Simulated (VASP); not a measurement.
# CuPd (Pm-3m) in VASP: a series of runs, part 2 of 2

VASP 6.6.1. The steps go on from the part before.

## (4) Relaxation of cell and atoms, PBEsol, target pressure 15 GPa, at which the enthalpy is minimised

File INCAR:

```
ALGO     = Normal         # electronic algorithm
EDIFF    = 1E-6           # SCF threshold, eV
EDIFFG   = -0.002         # ionic threshold
ENCUT    = 600            # plane-wave cutoff, eV
GGA      = PS             # functional
IBRION   = 2              # ionic algorithm
ISIF     = 3              # what is computed and relaxed
ISMEAR   = -1             # smearing method
LASPH    = True           # aspherical terms in the spheres
LCHARG   = False          # write CHGCAR
LREAL    = False          # projectors in reciprocal space
LWAVE    = False          # write WAVECAR
NELM     = 80             # most SCF steps
NSW      = 100            # ionic steps
PREC     = Accurate       # precision mode
PSTRESS  = 150.0        
SIGMA    = 0.1            # smearing width, eV
```

File KPOINTS:

```
k-points
0
Gamma
  16 16 16
```

File POSCAR:

```
CuPd
1.0
    2.9617297411      0.0000000000      0.0000000000
    0.0000000000      2.9617297411      0.0000000000
    0.0000000000      0.0000000000      2.9617297411
Cu Pd
1 1
Direct
    0.0000000000      0.0000000000      0.0000000000
    0.5000000000      0.5000000000      0.5000000000
```

The run is started by

```sh
> cat potpaw_PBE.64/Cu/POTCAR potpaw_PBE.64/Pd/POTCAR > POTCAR
> mpirun -np 1 vasp_std > vasp.out
```

It took 3.3 min on 1 thread of Intel Xeon Platinum 8259CL at 2.50GHz (Skylake/Cascade Lake), shared host; peak memory 0.21 GiB.

It converged, with:

```yaml
Free_energy: -10.4440 eV
Relaxed_volume: 12.15 Å³/atom
Relaxed_cell: a = 2.897 Å, b = 2.897 Å, c = 2.897 Å, α = 90.00°, β = 90.00°, γ = 90.00°
Space_group_after_relaxing_to_0.1_Å: Pm-3m (No. 221)
Energy_change_on_relaxing_the_run_minimises_the_enthalpy: +37.2 meV/atom
Ionic_steps: 7
Pressure_after_relaxing: 15.0 GPa
Band_gap_on_the_k_mesh: zero (an odd number of electrons rules out a gap without spin polarisation)
```

The path:
```tsv
step	energy change (eV)	largest force (eV/Å)	pressure (GPa)	volume (Å³)
1	0.0000	0.0000	0.43	25.98
2	0.5686	0.0000	51.94	21.79
3	0.0709	0.0000	14.53	24.34
4	0.0743	0.0000	14.83	24.30
5	0.0774	0.0000	15.18	24.27
6	0.0735	0.0000	14.94	24.31
7	0.0745	0.0000	14.98	24.30
```

Final structure:
```
Cu Pd
1.0
     2.89651    0.00000    0.00000
     0.00000    2.89651    0.00000
     0.00000    0.00000    2.89651
Cu Pd
1 1
Direct
  0.00000 0.00000 0.00000
  0.50000 0.50000 0.50000
```

Levels at points of the mesh, in eV from the Fermi level:
```
           k point  band 9  band 10  band 11  band 12  band 13  band 14
(0.00, 0.00, 0.00)   -0.17    -0.17    -0.17     9.25     9.25     9.25
(0.50, 0.00, 0.00)   -1.87    -1.20    -0.72     1.20    14.98    16.78
(0.50, 0.50, 0.00)    0.00     0.00     0.58     0.58     7.50     7.51
(0.50, 0.50, 0.50)   -0.24    -0.24     6.85     8.28     8.28     8.28
```

Caveat: the cell is relaxed towards a set pressure, so the run minimises the enthalpy, not the energy; the PAW data sets were made with another functional, which shifts forces and pressure a little.

## (5) Relaxation of cell and atoms, PBEsol

This run uses another cell than the first one, of 13.34 Å³/atom.

File INCAR:

```
ALGO = Normal
EDIFF = 1E-7
EDIFFG = -0.002
ENCUT = 600
GGA = PS
IBRION = 2
ISIF = 3
ISMEAR = -1
LASPH = True
LCHARG = False
LREAL = False
LWAVE = False
NELM = 80
NSW = 100
PREC = Accurate
SIGMA = 0.1
```

KPOINTS is that of step 4.

File POSCAR:

```
CuPd
1.0
    2.9880000000      0.0000000000      0.0000000000
    0.0000000000      2.9880000000      0.0000000000
    0.0000000000      0.0000000000      2.9880000000
Cu Pd
1 1
Direct
    0.0000000000      0.0000000000      0.0000000000
    0.5000000000      0.5000000000      0.5000000000
```

The run is started by

```sh
> cat potpaw_PBE.64/Cu/POTCAR potpaw_PBE.64/Pd/POTCAR > POTCAR
> mpirun -np 1 vasp_std > vasp.out
```

Run time: 1.9 min. Hardware: 1 thread of Intel Xeon Platinum 8259CL at 2.50GHz (Skylake/Cascade Lake), shared host; peak memory 0.22 GiB.

Results (log left out):

| Property | Result |
| --- | --- |
| Free energy | -10.5188 eV |
| Relaxed volume | 13.01 Å³/atom |
| Relaxed cell | a = 2.963 Å, b = 2.963 Å, c = 2.963 Å, α = 90.00°, β = 90.00°, γ = 90.00° |
| Space group after relaxing (to 0.1 Å) | Pm-3m (No. 221) |
| Energy gained by relaxing | 4.6 meV/atom |
| Ionic steps | 3 |
| Pressure after relaxing | 0.0 GPa |
| Band gap on the k mesh | zero (an odd number of electrons rules out a gap without spin polarisation) |

Step by step:
```
step  energy change (eV)  largest force (eV/Å)  pressure (GPa)  volume (Å³)
   1              0.0000                0.0000           -4.28        26.68
   2              0.0019                0.0000            5.32        25.32
   3             -0.0092                0.0000            0.01        26.02
```

Final structure:
```cif
data_structure
_symmetry_space_group_name_H-M 'P 1'
_symmetry_Int_Tables_number 1
_cell_length_a 2.9631
_cell_length_b 2.9631
_cell_length_c 2.9631
_cell_angle_alpha 90.000
_cell_angle_beta 90.000
_cell_angle_gamma 90.000
_cell_volume 26.02
loop_
_atom_site_label
_atom_site_type_symbol
_atom_site_fract_x
_atom_site_fract_y
_atom_site_fract_z
_atom_site_occupancy
Cu1 Cu 0.00000 0.00000 0.00000 1
Pd1 Pd 0.50000 0.50000 0.50000 1
```

Levels at points of the mesh, in eV from the Fermi level:
| k point | band 8 | band 9 | band 10 | band 11 | band 12 | band 13 | band 14 |
| --- | --- | --- | --- | --- | --- | --- | --- |
| (0.00, 0.00, 0.00) | -1.19 | -0.18 | -0.18 | -0.18 | 8.96 | 8.96 | 8.96 |
| (0.50, 0.00, 0.00) | -2.08 | -1.71 | -1.10 | -0.68 | 1.08 | 14.66 | 16.11 |
| (0.50, 0.50, 0.00) | -0.31 | -0.03 | -0.03 | 0.72 | 0.72 | 6.92 | 6.98 |
| (0.50, 0.50, 0.50) | -1.32 | -0.25 | -0.25 | 6.47 | 7.95 | 7.95 | 7.95 |

Caveat: the PAW data sets were made with another functional, which shifts forces and pressure a little.

## (6) Summary

```csv
cell,gap on the mesh (eV),pressure (GPa)
"relaxed to 7 GPa from a = 2.962 Å, 2 atoms",none,7.0
"relaxed to 10 GPa from a = 2.962 Å, 2 atoms",none,10.0
"relaxed to 15 GPa from a = 2.962 Å, 2 atoms",none,15.0
"relaxed from a = 2.988 Å, 2 atoms",none,0.0
```

Alike in all rows: task relaxation of cell and atoms; level PBEsol; potentials or basis VASP PAW PBE potentials, release 64 (Cu, Pd); no spin polarisation; k mesh 16 × 16 × 16; cutoff (eV) 600; smearing fermi-dirac 0.1 eV.

Caveats: the PAW data sets were made with another functional, which shifts forces and pressure a little; the cell is relaxed towards a set pressure, so the run minimises the enthalpy, not the energy (at least some runs).

Absolute energies hang on the potentials; compare differences alone.
